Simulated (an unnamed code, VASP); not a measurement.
# EuTiO3: VASP beside the unnamed code, part 3 of 3

One calculation is typed for both programs; each brings its own data sets and cutoff. How far apart do they land? The cell is taken from a series of VASP runs on this material, whose earlier steps may have relaxed, scaled or displaced it; both programs get it as it stands.

VASP 6.6.1 and the unnamed code.

So far: Set-up; the unnamed code: relaxation of cell and atoms, r2SCAN with rVV10, DFT+U; VASP: relaxation of cell and atoms, r2SCAN with rVV10, DFT+U.

**3. VASP: relaxation of cell and atoms, r2SCAN with rVV10, DFT+U (continued)**

Level of this step: r2SCAN with rVV10, DFT+U (Eu f 6 eV, Ti d 4 eV), spin-polarised from a ferromagnetic start; plane waves and PAW (Eu, Ti_sv, O) (VASP).

Numbers of over 12 decimals in the logs are rounded to 6 here.

Parts of OUTCAR (step 3):

```text
ion  position               nearest neighbor table
   1  0.000  0.000  0.000-   3 2.76   4 2.76   5 2.76   3 2.76   4 2.76   4 2.76   5 2.76   4 2.76
                             3 2.76   5 2.76   3 2.76   5 2.76
   2  0.500  0.500  0.500-   3 1.95   4 1.95   5 1.95   5 1.95   3 1.95   4 1.95
   3  0.500  0.000  0.500-   2 1.95   2 1.95   1 2.76   1 2.76   1 2.76   1 2.76
   4  0.000  0.500  0.500-   2 1.95   2 1.95   1 2.76   1 2.76   1 2.76   1 2.76
   5  0.500  0.500  0.000-   2 1.95   2 1.95   1 2.76   1 2.76   1 2.76   1 2.76

  LATTYP: Found a simple cubic cell.
 ALAT       =     3.9050000000

 Subroutine GETGRP returns: Found 48 space group operations
 (whereof 48 operations were pure point group operations)

The static configuration has the point symmetry O_h .

 Found     20 irreducible k-points:

   k-points           NKPTS =     20   k-points in BZ     NKDIM =     20   number of bands    NBANDS=     37

   dimension x,y,z NGX =    30 NGY =   30 NGZ =   30
   dimension x,y,z NGXF=    60 NGYF=   60 NGZF=   60

   ENCUT  =  520.0 eV  38.22 Ry    6.18 a.u.   7.26  7.26  7.26*2*pi/ulx,y,z

   NELECT =      47.0000    total number of electrons

 k-points in reciprocal lattice and weights: Automatic mesh
   0.00000000  0.00000000  0.00000000       0.005
   0.16666667  0.00000000  0.00000000       0.028
   0.33333333  0.00000000  0.00000000       0.028
   0.50000000  0.00000000  0.00000000       0.014
   0.16666667  0.16666667  0.00000000       0.056
   0.33333333  0.16666667  0.00000000       0.111
   0.50000000  0.16666667  0.00000000       0.056
   0.33333333  0.33333333  0.00000000       0.056
   0.50000000  0.33333333  0.00000000       0.056
[...]
0.50000000  0.50000000  0.33333333       0.028
   0.50000000  0.50000000  0.50000000       0.005

atom =   1  type =  1  l = 3

 onsite density matrix

spin component  1

  0.9822 -0.0000 -0.0027  0.0000  0.0000  0.0000  0.0000
 -0.0000  0.9607 -0.0000  0.0000  0.0000 -0.0000 -0.0000
 -0.0027 -0.0000  0.9836 -0.0000 -0.0000 -0.0000  0.0000
  0.0000  0.0000 -0.0000  0.9801 -0.0000  0.0000 -0.0000
  0.0000  0.0000 -0.0000 -0.0000  0.9836  0.0000  0.0027
  0.0000 -0.0000 -0.0000  0.0000  0.0000  0.9857 -0.0000
  0.0000 -0.0000  0.0000 -0.0000  0.0027 -0.0000  0.9822

spin component  2

  0.0019 -0.0000 -0.0012  0.0000  0.0000 -0.0000 -0.0000
 -0.0000  0.0011  0.0000 -0.0000  0.0000 -0.0000  0.0000
 -0.0012  0.0000  0.0025 -0.0000 -0.0000  0.0000 -0.0000
  0.0000 -0.0000 -0.0000  0.0009 -0.0000 -0.0000  0.0000
  0.0000  0.0000 -0.0000 -0.0000  0.0025 -0.0000  0.0012
 -0.0000 -0.0000  0.0000 -0.0000 -0.0000  0.0034  0.0000
 -0.0000  0.0000 -0.0000  0.0000  0.0012  0.0000  0.0019

 occupancies and eigenvectors

  o =  0.0009  v =  0.0000  0.0000  0.0000  0.0000  0.0000  0.0000  0.0000 -0.0001 -0.0000 -0.0001  1.0000  0.0005  0.0000 -0.0006      0.0000  0.0000  0.0000  0.0000  0.0000  0.0000  0.0000  0.0000  0.0000  0.0000  0.0000  0.0000  0.0000  0.0000
  o =  0.0009  v =  0.0000  0.0000  0.0000  0.0000  0.0000  0.0000  0.0000  0.0009 -0.0000  0.0007  0.0008 -0.6124 -0.0000  0.7906      0.0000  0.0000  0.0000  0.0000  0.0000  0.0000  0.0000  0.0000  0.0000  0.0000  0.0000  0.0000  0.0000  0.0000
  o =  0.0009  v =  0.0000  0.0000  0.0000  0.0000  0.0000  0.0000  0.0000 -0.7906  0.0000 -0.6124 -0.0001 -0.0007  0.0000  0.0009      0.0000  0.0000  0.0000  0.0000  0.0000  0.0000  0.0000  0.0000  0.0000  0.0000  0.0000  0.0000  0.0000  0.0000
  o =  0.0011  v =  0.0000  0.0000  0.0000  0.0000  0.0000  0.0000  0.0000  0.0000  1.0000  0.0000  0.0000 -0.0000  0.0000  0.0000      0.0000  0.0000  0.0000  0.0000  0.0000  0.0000  0.0000  0.0000  0.0000  0.0000  0.0000  0.0000  0.0000  0.0000
  o =  0.0034  v =  0.0000  0.0000  0.0000  0.0000  0.0000  0.0000  0.0000  0.0007 -0.0000 -0.0009 -0.0000  0.0001  1.0000  0.0001      0.0000  0.0000  0.0000  0.0000  0.0000  0.0000  0.0000  0.0000  0.0000  0.0000  0.0000  0.0000  0.0000  0.0000
  o =  0.0034  v =  0.0000  0.0000  0.0000  0.0000  0.0000  0.0000  0.0000 -0.0070  0.0000  0.0091  0.0000  0.7905 -0.0001  0.6123      0.0000  0.0000  0.0000  0.0000  0.0000  0.0000  0.0000  0.0000  0.0000  0.0000  0.0000  0.0000  0.0000  0.0000
  o =  0.0034  v =  0.0000  0.0000  0.0000  0.0000  0.0000  0.0000  0.0000 -0.6123  0.0000  0.7905 -0.0000 -0.0091  0.0012 -0.0070      0.0000  0.0000  0.0000  0.0000  0.0000  0.0000  0.0000  0.0000  0.0000  0.0000  0.0000  0.0000  0.0000  0.0000
[...]
o =  0.0924  v =  0.0000  0.0000  0.0000  0.0000  0.0000  0.0000  0.3113 -0.0000 -0.9503 -0.0000      0.0000  0.0000  0.0000  0.0000  0.0000  0.0000  0.0000  0.0000  0.0000  0.0000
  o =  0.0924  v =  0.0000  0.0000  0.0000  0.0000  0.0000  1.0000  0.0000  0.0000  0.0000  0.0000      0.0000  0.0000  0.0000  0.0000  0.0000  0.0000  0.0000  0.0000  0.0000  0.0000
  o =  0.1007  v =  0.0000 -0.2673  0.0000  0.9636 -0.0000  0.0000  0.0000  0.0000  0.0000  0.0000      0.0000  0.0000  0.0000  0.0000  0.0000  0.0000  0.0000  0.0000  0.0000  0.0000
  o =  0.1007  v =  0.0000  0.9636  0.0000  0.2673  0.0000  0.0000  0.0000  0.0000  0.0000  0.0000      0.0000  0.0000  0.0000  0.0000  0.0000  0.0000  0.0000  0.0000  0.0000  0.0000
  o =  0.1007  v =  1.0000  0.0000  0.0000  0.0000  0.0000  0.0000  0.0000  0.0000  0.0000  0.0000      0.0000  0.0000  0.0000  0.0000  0.0000  0.0000  0.0000  0.0000  0.0000  0.0000
  o =  0.2443  v =  0.0000  0.0000  0.0000  0.0000  0.0000  0.0000 -0.0000  1.0000 -0.0000 -0.0031      0.0000  0.0000  0.0000  0.0000  0.0000  0.0000  0.0000  0.0000  0.0000  0.0000
  o =  0.2443  v =  0.0000  0.0000  0.0000  0.0000  0.0000  0.0000  0.0000 -0.0031 -0.0000 -1.0000      0.0000  0.0000  0.0000  0.0000  0.0000  0.0000  0.0000  0.0000  0.0000  0.0000
  o =  0.2461  v =  0.0000 -0.0000  0.9998 -0.0000 -0.0186  0.0000  0.0000  0.0000  0.0000  0.0000      0.0000  0.0000  0.0000  0.0000  0.0000  0.0000  0.0000  0.0000  0.0000  0.0000
  o =  0.2461  v =  0.0000  0.0000 -0.0186 -0.0000 -0.9998  0.0000  0.0000  0.0000  0.0000  0.0000      0.0000  0.0000  0.0000  0.0000  0.0000  0.0000  0.0000  0.0000  0.0000  0.0000

 average (electrostatic) potential at core
       1 -40.5265       2 -82.4505       3 -73.3879       4 -73.3879       5 -73.3879

 E-fermi :   5.6261

 spin component 1
 k-point     1 :       0.0000    0.0000    0.0000
  band No.  band energies     occupation
    ...
     23       5.3588      1.00000
     24       5.3823      1.00000
     25       5.4616      1.00000
     26       5.4616      1.00000
     27       5.4616      1.00000
     28       6.3267      0.00000
     29       6.3267      0.00000
     30       6.3267      0.00000
     31       8.1616      0.00000
     32       8.1616      0.00000
    ...

 k-point     2 :       0.1667    0.0000    0.0000
  band No.  band energies     occupation
    ...
     23       5.3381      1.00000
     24       5.3390      1.00000
     25       5.3632      1.00000
     26       5.3913      1.00000
     27       5.3913      1.00000
     28       6.4294      0.00000
     29       6.8766      0.00000
     30       6.8766      0.00000
     31       8.1782      0.00000
     32       8.8683      0.00000
    ...

 k-point     3 :       0.3333    0.0000    0.0000
  band No.  band energies     occupation
    ...
     23       5.2685      1.00000
     24       5.2685      1.00000
     25       5.2694      1.00000
     26       5.3684      1.00000
     27       5.3684      1.00000
     28       6.6259      0.00000
     29       7.7973      0.00000
     30       7.7973      0.00000
     31       8.1900      0.00000
     32       9.9089      0.00000
    ...

 k-point     4 :       0.5000    0.0000    0.0000
  band No.  band energies     occupation
    ...
     23       5.2396      1.00000
     24       5.2396      1.00000
     25       5.2403      1.00000
     26       5.3649      1.00000
     27       5.3649      1.00000
     28       6.7231      0.00000
     29       8.1938      0.00000
     30       8.2272      0.00000
     31       8.2272      0.00000
     32      10.3627      0.00000
    ...

 k-point     5 :       0.1667    0.1667    0.0000
  band No.  band energies     occupation
    ...
     23       5.3041      1.00000
     24       5.3286      1.00000
     25       5.3355      1.00000
     26       5.3474      1.00000
     27       5.4182      1.00000
     28       6.8791      0.00000
     29       6.9807      0.00000
     30       7.1342      0.00000
     31       8.5278      0.00000
     32       9.3104      0.00000
    ...

 k-point     6 :       0.3333    0.1667    0.0000
  band No.  band energies     occupation
    ...
     23       5.2607      1.00000
     24       5.2694      1.00000
     25       5.3246      1.00000
     26       5.3409      1.00000
     27       5.3644      1.00000
     28       7.0429      0.00000
     29       7.8120      0.00000
     30       7.8342      0.00000
     31       8.6429      0.00000
     32      10.3113      0.00000
    ...

  Total       -0.0018591     -0.0018591     -0.0018591     -0.0000000      0.0000000     -0.0000000
  in kB       -0.0491823     -0.0491823     -0.0491823     -0.0000000      0.0000000     -0.0000000
  external PRESSURE =      -0.0491823 kB  Pullay stress =       0.0000000 kB

  energy-cutoff  :      520.00
  volume of cell :       60.56
      direct lattice vectors                 reciprocal lattice vectors
     3.927059304  0.000000000 -0.000000000     0.254643468  0.000000000 -0.000000000
    -0.000000000  3.927059304 -0.000000000    -0.000000000  0.254643468 -0.000000000
     0.000000000  0.000000000  3.927059304     0.000000000  0.000000000  0.254643468

 POSITION                                       TOTAL-FORCE (eV/Angst)
 -----------------------------------------------------------------------------------
      0.00000      0.00000      0.00000         0.000000      0.000000      0.000000
      1.96353      1.96353      1.96353        -0.000000     -0.000000      0.000000
      1.96353      0.00000      1.96353         0.000000     -0.000000      0.000000
     -0.00000      1.96353      1.96353        -0.000000     -0.000000      0.000000
      1.96353      1.96353     -0.00000         0.000000      0.000000      0.000000
 -----------------------------------------------------------------------------------
    total drift:                                0.000000      0.000000     -0.000000

  FREE ENERGIE OF THE ION-ELECTRON SYSTEM (eV)
  ---------------------------------------------------
  free  energy   TOTEN  =       -83.3583334287 eV

  energy  without entropy=      -83.3583334287  energy(sigma->0) =      -83.35833343

 reached required accuracy - stopping structural energy minimisation

 total charge
# of ion       s       p       d       f       tot
--------------------------------------------------
    1        2.026   5.838   0.202   6.864  14.930
    2        2.230   6.321   1.532   0.000  10.083
    3        1.567   3.526   0.000   0.000   5.093
    4        1.567   3.526   0.000   0.000   5.093
    5        1.567   3.526   0.000   0.000   5.093
--------------------------------------------------
tot          8.956  22.738   1.734   6.864  40.292

 magnetization (x)
# of ion       s       p       d       f       tot
--------------------------------------------------
    1       -0.030  -0.202   0.030   6.837   6.636
    2        0.000   0.001   0.028   0.000   0.030
    3       -0.001  -0.022   0.000   0.000  -0.023
    4       -0.001  -0.022   0.000   0.000  -0.023
    5       -0.001  -0.022   0.000   0.000  -0.023
--------------------------------------------------
tot         -0.031  -0.268   0.058   6.837   6.596

[... 6 further parts left out ...]
```

CONTCAR:

```
EuTiO3
   1.00000000000000
     3.9270593039545654    0.0000000000000000   -0.0000000000000000
    -0.0000000000000000    3.9270593039545654   -0.0000000000000000
     0.0000000000000000    0.0000000000000000    3.9270593039545654
  Eu              Ti              O
     1     1     3
Direct
     0.0000000000000000    0.0000000000000000    0.0000000000000000
     0.5000000000000000    0.5000000000000000    0.5000000000000000
     0.5000000000000000    0.0000000000000000    0.5000000000000000
     0.0000000000000000    0.5000000000000000    0.5000000000000000
     0.5000000000000000    0.5000000000000000    0.0000000000000000
```

The cell holds one magnetic atom, so no antiferromagnetic order fits into it.

**4. Side by side**

Known differences besides the potentials themselves: U acts on the PAW sphere in VASP and on atomic orbitals in the unnamed code, so only states and trends compare; VASP keeps PBE cores, the unnamed code makes them for the functional; both relaxations stop at a tolerance, which leaves soft axes loose, and VASP keeps its plane-wave basis; the cutoff is 500 eV in the unnamed code and 520 eV in VASP; the unnamed code adds a Pulay correction to the stress that steers its cell, VASP none; site moments are counted in spheres of each program's own size. Total energies have different zeros and are not compared.

Compared:

```
                                         quantity  unnamed  VASP  difference
                                      volume (Å³)   59.67  60.56     -1.48 %
edge a after relaxation, in the typed setting (Å)   3.908  3.927     -0.49 %
                                total moment (μB)    7.00   7.00        0.00
                               moment on Eu1 (μB)    6.86   6.64       +0.23
```

The walks stopped with 0.01 GPa left in the unnamed code and 0.00 GPa in VASP; each walk ends within a tolerance, so the volume difference is uncertain by about these residues over the bulk modulus, most in soft cells.

**5. Summary of results**

| Property | Result |
| --- | --- |
| difference in volume (relaxation of cell and atoms, r2SCAN with rVV10, DFT+U) | -1.5 % |

The difference in volume is -1.5 % (relaxation of cell and atoms, r2SCAN with rVV10, DFT+U). How closely two codes agree says nothing of how well the functional describes the real material.

Wall times of the underlying runs (cell relaxation, r2SCAN+U+rVV10, spin-polarised, EuTiO3, 5 atoms, k-mesh 6×6×6), on shared hosts:

| program | cutoff | hardware | wall time |
| --- | --- | --- | --- |
| VASP | 520 eV | 8 MPI ranks of Intel Xeon 6975P-C (Granite Rapids) | not given |
| unnamed code | 500 eV | 4 threads of Arm Neoverse V1 | 24 s |

[Lines on the potential files, build, host, timing and source positions are cut from VASP's logs without a mark.]

[Logs are printed without paths, hosts, clocks, repeated set-up lines and the standing remarks that a program may print on its own settings, such as how far it seeks lower states.]

[Hosts, paths, dates, database ids (printed as entryN), source tags and the programs' standing remarks are cut or masked in the printed files.]
